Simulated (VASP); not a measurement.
# Rb2AlAgCl6 (I4/mmm) in VASP: single point with PBEsol

Aim: the single point of Rb2AlAgCl6 with PBEsol.

Everything below comes from runs of VASP 6.6.1. Logs are shortened: lines on timing, memory, paths and dates and some standing lists are left out, and cuts for length are marked.

### Step 1. The cell of the first run

Symmetry: I4/mmm, No. 139, tetragonal system. The conventional cell has a = 7.064 Å, b = 7.064 Å, c = 9.989 Å, α = 90.00°, β = 90.00°, γ = 90.00°. Rb (site symmetry -4m2) has 12 Cl at 3.53 to 3.55 Å and 4 Al at 4.33 Å and 4 Ag at 4.33 Å within 4.6 Å. Al (site symmetry 4/mmm) has 6 Cl at 2.13 to 2.43 Å within 2.8 Å. Within 3.4 Å of Ag (site symmetry 4/mmm) lie 6 Cl at 2.56 to 2.86 Å. Within 3.3 Å of Cl (site symmetry m2m) lie 1 Al at 2.43 Å and 1 Ag at 2.56 Å and 2 Cl at 3.24 Å. Within 2.9 Å of Cl (site symmetry 4mm) lie 1 Al at 2.13 Å and 1 Ag at 2.86 Å.

### Step 2. Single point, PBEsol (atoms displaced along a vibrational mode)

Contents of INCAR:

```
SYSTEM = Rb2AlAgCl6
ALGO     = Normal         ! electronic algorithm
EDIFF    = 1E-6           ! SCF threshold, eV
ENCUT    = 520            ! plane-wave cutoff, eV
GGA      = PS             ! functional
ISIF     = 2              ! what is computed and relaxed
ISMEAR   = 0              ! smearing method
LASPH    = .True.         ! aspherical terms in the spheres
LCHARG   = .False.        ! write CHGCAR
LREAL    = .False.        ! projectors in reciprocal space
LWAVE    = .False.        ! write WAVECAR
NBANDS   = 48             ! bands
NELM     = 60             ! most SCF steps
PREC     = Accurate       ! precision mode
SIGMA    = 0.05           ! smearing width, eV
```

Contents of KPOINTS:

```
k-points
0
Gamma
  6 6 6
  0 0 0
```

Contents of POSCAR:

```
Rb2AlAgCl6
1.0
    0.0000000000      4.9947390580      4.9947390580
    4.9947390580      0.0000000000      4.9947390580
    4.9947390580      4.9947390580      0.0000000000
Rb Al Ag Cl
2 1 1 6
Direct
    0.7500000000      0.7500000000      0.7500000000
    0.2500000000      0.2500000000      0.2500000000
    0.0000000000      0.0000000000      0.0000000000
    0.5000000000      0.5000000000      0.5000000000
    0.7564135900      0.2435864100      0.2435864100
    0.2135548111      0.2135548111      0.7864451889
    0.2435864100      0.7564135900      0.7564135900
    0.2435864100      0.7564135900      0.2435864100
    0.7564135900      0.2435864100      0.7564135900
    0.7864451889      0.7864451889      0.2135548111
```

Potentials or basis: VASP PAW PBE potentials, release 64 (Rb_sv, Al, Ag, Cl).

Launch:

```
$ cat potpaw_PBE.64/Rb_sv/POTCAR potpaw_PBE.64/Al/POTCAR potpaw_PBE.64/Ag/POTCAR potpaw_PBE.64/Cl/POTCAR > POTCAR
$ mpirun -np 1 vasp_std > vasp.out
```

OUTCAR:

```text
SYSTEM = Rb2AlAgCl6
   EDIFF = 1E-6
   ENCUT = 520
   GGA = PS
   ISIF = 2
   ISMEAR = 0
   LASPH = .True.
   LREAL = .False.
   NELM = 60
   PREC = Accurate

 ion  position               nearest neighbor table
   1  0.750  0.750  0.750-   7 3.53   9 3.53   5 3.53   8 3.53   5 3.53   9 3.53   7 3.53   8 3.53
                            10 3.55   6 3.55  10 3.55   6 3.55   3 4.33   4 4.33   4 4.33   3 4.33
   2  0.250  0.250  0.250-   5 3.53   9 3.53   7 3.53   8 3.53   7 3.53   9 3.53   5 3.53   8 3.53
                            10 3.55   6 3.55   6 3.55  10 3.55   3 4.33   4 4.33   3 4.33   3 4.33
   3  0.000  0.000  0.000-   6 2.13  10 2.13   7 2.43   8 2.43   9 2.43   5 2.43   1 4.33   1 4.33
                             1 4.33   2 4.33   1 4.33   2 4.33   2 4.33   2 4.33
   4  0.500  0.500  0.500-   5 2.56   7 2.56   8 2.56   9 2.56   6 2.86  10 2.86   2 4.33   2 4.33
                             1 4.33   2 4.33   2 4.33   1 4.33   1 4.33   1 4.33
   5  0.756  0.244  0.244-   3 2.43   4 2.56   2 3.53   1 3.53   1 3.53   2 3.53
   6  0.214  0.214  0.786-   3 2.13   4 2.86   2 3.55   1 3.55   1 3.55   2 3.55
   7  0.244  0.756  0.756-   3 2.43   4 2.56   1 3.53   1 3.53   2 3.53   2 3.53
   8  0.244  0.756  0.244-   3 2.43   4 2.56   2 3.53   1 3.53   1 3.53   2 3.53
   9  0.756  0.244  0.756-   3 2.43   4 2.56   1 3.53   1 3.53   2 3.53   2 3.53
  10  0.786  0.786  0.214-   3 2.13   4 2.86   1 3.55   1 3.55   2 3.55   2 3.55

  LATTYP: Found a face centered cubic cell.
 ALAT       =     9.9894781160

  Lattice vectors:

 A1 = (   0.0000000000,   4.9947390580,   4.9947390580)
 A2 = (   4.9947390580,   0.0000000000,   4.9947390580)
 A3 = (   4.9947390580,   4.9947390580,   0.0000000000)

Analysis of symmetry for initial positions (statically):
=====================================================================
 Subroutine PRICEL returns:
 Original cell was already a primitive cell.

 Routine SETGRP: Setting up the symmetry group for a
 face centered cubic supercell.

 Subroutine GETGRP returns: Found 16 space group operations
 (whereof 16 operations were pure point group operations)
 out of a pool of 48 trial point group operations.

The static configuration has the point symmetry D_4h.

Analysis of symmetry for dynamics (positions and initial velocities):
=====================================================================
 Subroutine PRICEL returns:
 Original cell was already a primitive cell.

 Routine SETGRP: Setting up the symmetry group for a
 face centered cubic supercell.

 Subroutine GETGRP returns: Found 16 space group operations
 (whereof 16 operations were pure point group operations)
 out of a pool of 48 trial point group operations.

The dynamic configuration has the point symmetry D_4h.

 Subroutine INISYM returns: Found 16 space group operations
 (whereof 16 operations are pure point group operations),
 and found     1 'primitive' translations

----------------------------------------------------------------------------------------

                                     Primitive cell

  volume of cell :     249.2117

  direct lattice vectors                    reciprocal lattice vectors
     0.000000000  4.994739058  4.994739058    -0.100105330  0.100105330  0.100105330
     4.994739058  0.000000000  4.994739058     0.100105330 -0.100105330  0.100105330
     4.994739058  4.994739058  0.000000000     0.100105330  0.100105330 -0.100105330

  length of vectors
     7.063627716  7.063627716  7.063627716     0.173387517  0.173387517  0.173387517

  position of ions in fractional coordinates (direct lattice)
     0.750000000  0.750000000  0.750000000
     0.250000000  0.250000000  0.250000000
     0.000000000  0.000000000  0.000000000
     0.500000000  0.500000000  0.500000000
     0.756413590  0.243586410  0.243586410
     0.213554811  0.213554811  0.786445189
     0.243586410  0.756413590  0.756413590
     0.243586410  0.756413590  0.243586410
     0.756413590  0.243586410  0.756413590
     0.786445189  0.786445189  0.213554811

  ion indices of the primitive-cell ions
   primitive index   ion index
                 1           1
                 2           2
                 3           3
                 4           4
                 5           5
                 6           6
                 7           7
                 8           8
                 9           9
                10          10

----------------------------------------------------------------------------------------

 KPOINTS: k-points

Automatic generation of k-mesh.
 Grid dimensions read from file:
 generate k-points for:    6    6    6

 Generating k-lattice:

  Cartesian coordinates                     Fractional coordinates (reciprocal lattice)
    -0.016684222  0.016684222  0.016684222     0.166666667  0.000000000  0.000000000
     0.016684222 -0.016684222  0.016684222     0.000000000  0.166666667  0.000000000
     0.016684222  0.016684222 -0.016684222     0.000000000  0.000000000  0.166666667

  Length of vectors
     0.028897920  0.028897920  0.028897920

  Shift w.r.t. Gamma in fractional coordinates (k-lattice)
     0.000000000  0.000000000  0.000000000

 Subroutine IBZKPT returns following result:
 ===========================================

 Found     30 irreducible k-points:

 Following reciprocal coordinates:
            Coordinates               Weight
  0.000000  0.000000  0.000000      1.000000
  0.166667  0.000000  0.000000      8.000000
  0.333333  0.000000  0.000000      8.000000
  0.500000  0.000000  0.000000      4.000000
  0.166667  0.166667  0.000000      2.000000
  0.000000  0.166667  0.166667      4.000000
[... 16 lines left out ...]
  0.500000  0.333333  0.166667      8.000000
  0.166667  0.500000  0.333333      8.000000
 [... further k-points ...]
   k-points           NKPTS =     30   k-points in BZ     NKDIM =     30   number of bands    NBANDS=     48
   number of dos      NEDOS =    301   number of ions     NIONS =     10
   total plane-waves  NPLWV = 157464
   dimension x,y,z NGX =    54 NGY =   54 NGZ =   54
   dimension x,y,z NGXF=   108 NGYF=  108 NGZF=  108
   ions per type =               2   1   1   6
   NGX,Y,Z   is equivalent  to a cutoff of  12.71, 12.71, 12.71 a.u.
   NGXF,Y,Z  is equivalent  to a cutoff of  25.42, 25.42, 25.42 a.u.
 SYSTEM =  Rb2AlAgCl6
   PREC   = accura    normal or accurate (medium, high low for compatibility)
   ISTART =      0    job   : 0-new  1-cont  2-samecut
   ICHARG =      2    charge: 1-file 2-atom 10-const
   ISPIN  =      1    spin polarized calculation?
   LNONCOLLINEAR =      F non collinear calculations
   LSORBIT =      F    spin-orbit coupling
   LASPH  =      T    aspherical Exc in radial PAW
   ENCUT  =  520.0 eV  38.22 Ry    6.18 a.u.  13.13 13.13 13.13*2*pi/ulx,y,z
   NELM   =     60;   NELMIN=  2; NELMDL= -5     # of ELM steps
   EDIFF  = 0.1E-05   stopping-criterion for ELM
   LREAL  =      F    real-space projection
   EDIFFG = 0.1E-04   stopping-criterion for IOM
   NSW    =      0    number of steps for IOM
   IBRION =     -1    ionic relax: 0-MD 1-quasi-New 2-CG
   NFREE  =      0    steps in history (QN), initial steepest desc. (CG)
   ISIF   =      2    stress and relaxation
   ISYM   =      2    0-nonsym 1-usesym 2-fastsym
   POTIM  = 0.5000    time-step for ionic-motion
   TEBEG  =    0.0;   TEEND  =   0.0 temperature during run
   PSTRESS=    0.0 pullay stress
   NELECT =      74.0000    total number of electrons
   NUPDOWN=      -1.0000    fix difference up-down
   EMIN   =  10.00;   EMAX   =-10.00  energy-range for DOS
   EFERMI =   0.00;   METHOD = LEGACY
   ISMEAR =     0;   SIGMA  =   0.05  broadening in eV -4-tet -1-fermi 0-gaus
   EFERMI_NEDOS =   21; number of points for ismear=-14 and -15
   IALGO  =     38    algorithm
   IMIX   =      4    mixing-type and parameters
     AMIX     =   0.40;   BMIX     =  1.00
     AMIX_MAG =   1.60;   BMIX_MAG =  1.00
  volume/ion in A,a.u.               =      24.92       168.18
  Fermi-wavevector in a.u.,A,eV,Ry     =   1.092184  2.063929 16.229935  1.192867
  Thomas-Fermi vector in A             =   2.228445
   LORBIT       =      0    0 simple, 1 ext, 2 COOP (PROOUT), +10 PAW based schemes
   GGA     = PS    functional components
   LHFCALC =     F    Hartree Fock is set to
   AEXX    =    0.0000 exact exchange contribution
   IVDW    =     0    specifies the selected vdW correction
   LEPSILON=     F    determine dielectric tensor
   LRPA    =     F    only Hartree local field effects (RPA)
 non-spin polarized calculation
 Gauss-broadening in eV      SIGMA  =   0.05
  energy-cutoff  :      520.00
  volume of cell :      249.21
 maximum number of plane-waves:      6754
 NGX is ok and might be reduce to    54
   NGX = 27   NGY = 27   NGZ = 27

 number of electron      74.0000003 magnetization

 Free energy of the ion-electron system (eV)
  ---------------------------------------------------
  ext. energy  EPLUGINS =         0.00000000
  ---------------------------------------------------
  free energy    TOTEN  =       -36.23859487 eV

  energy without entropy =      -36.23859487  energy(sigma->0) =      -36.23859487

 E-fermi :   1.9682     XC(G=0):  -8.9113

 val. band max:        1.6677601155   @ k =   0.0000   0.0000   0.0000
 cond. band min:       3.6308644389   @ k =   0.0000   0.0000   0.0000
 fundamental gap:      1.9631043233
 Fermi energy:         1.9682040735

 k-point     1 :       0.0000    0.0000    0.0000
  band No.  band energies     occupation
      1     -23.6018      2.00000
      2     -23.5953      2.00000
      3     -13.5636      2.00000
      4     -12.9974      2.00000
      5     -12.4679      2.00000
      6     -12.4679      2.00000
[... 40 lines left out ...]
     47       8.3454      0.00000
     48       8.3454      0.00000
[... 1171 lines left out ...]
     47       9.1087      0.00000
     48       9.3705      0.00000

 [... further k-points ...]

------------------------ aborting loop because EDIFF is reached ----------------------------------------

  FORCE on cell =-STRESS in cart. coord.  units (eV):
  Direction    XX          YY          ZZ          XY          YZ          ZX
  --------------------------------------------------------------------------------------
  -------------------------------------------------------------------------------------
  Total       -0.0356790     -0.0356790      5.1841097      0.0000000      0.0000000     -0.0000000
  in kB       -0.2293794     -0.2293794     33.3285453      0.0000000      0.0000000     -0.0000000
  external PRESSURE =      10.9565955 kB  Pullay stress =       0.0000000 kB

 VOLUME and BASIS-vectors are now :
 -----------------------------------------------------------------------------
  energy-cutoff  :      520.00
  volume of cell :      249.21
      direct lattice vectors                 reciprocal lattice vectors
     0.000000000  4.994739058  4.994739058    -0.100105330  0.100105330  0.100105330
     4.994739058  0.000000000  4.994739058     0.100105330 -0.100105330  0.100105330
     4.994739058  4.994739058  0.000000000     0.100105330  0.100105330 -0.100105330

 POSITION                                       TOTAL-FORCE (eV/Angst)
 -----------------------------------------------------------------------------------
      7.49211      7.49211      7.49211         0.000000     -0.000000      0.000000
      2.49737      2.49737      2.49737        -0.000000     -0.000000      0.000000
      0.00000      0.00000      0.00000         0.000000     -0.000000      0.000000
      4.99474      4.99474      4.99474         0.000000     -0.000000     -0.000000
      2.43330      4.99474      4.99474        -0.333461     -0.000000      0.000000
      4.99474      4.99474      2.13330         0.000000     -0.000000      1.319309
      7.55618      4.99474      4.99474         0.333461     -0.000000      0.000000
      4.99474      2.43330      4.99474         0.000000     -0.333461      0.000000
      4.99474      7.55618      4.99474         0.000000      0.333461      0.000000
      4.99474      4.99474      7.85618         0.000000     -0.000000     -1.319309
 -----------------------------------------------------------------------------------
    total drift:                               -0.000000      0.000000      0.000000

  FREE ENERGIE OF THE ION-ELECTRON SYSTEM (eV)
  ---------------------------------------------------
  free  energy   TOTEN  =       -36.2385948747 eV

  energy  without entropy=      -36.2385948747  energy(sigma->0) =      -36.23859487
```

It took 6.7 min on 1 thread of Intel Xeon Platinum 8488C (Sapphire Rapids), shared host; peak memory 0.59 GiB.

Results:

```
Free energy            : -36.2386 eV
Pressure               : 1.1 GPa
Largest force          : 1.319 eV/Å
Band gap on the k mesh : 1.96 eV
```

Forces on the atoms (eV/Å):
```
Rb   0.000  0.000  0.000
Rb   0.000  0.000  0.000
Al   0.000  0.000  0.000
Ag   0.000  0.000  0.000
Cl  -0.333  0.000  0.000
Cl   0.000  0.000  1.319
Cl   0.333  0.000  0.000
Cl   0.000 -0.333  0.000
Cl   0.000  0.333  0.000
Cl   0.000  0.000 -1.319
```

Stress tensor (GPa, compression positive):
```
-0.02  0.00  0.00
 0.00 -0.02  0.00
 0.00  0.00  3.33
```

Caveat: the cell differs from its parent crystal (atoms displaced along a vibrational mode); the PAW data sets were made with another functional, which shifts forces and pressure a little.
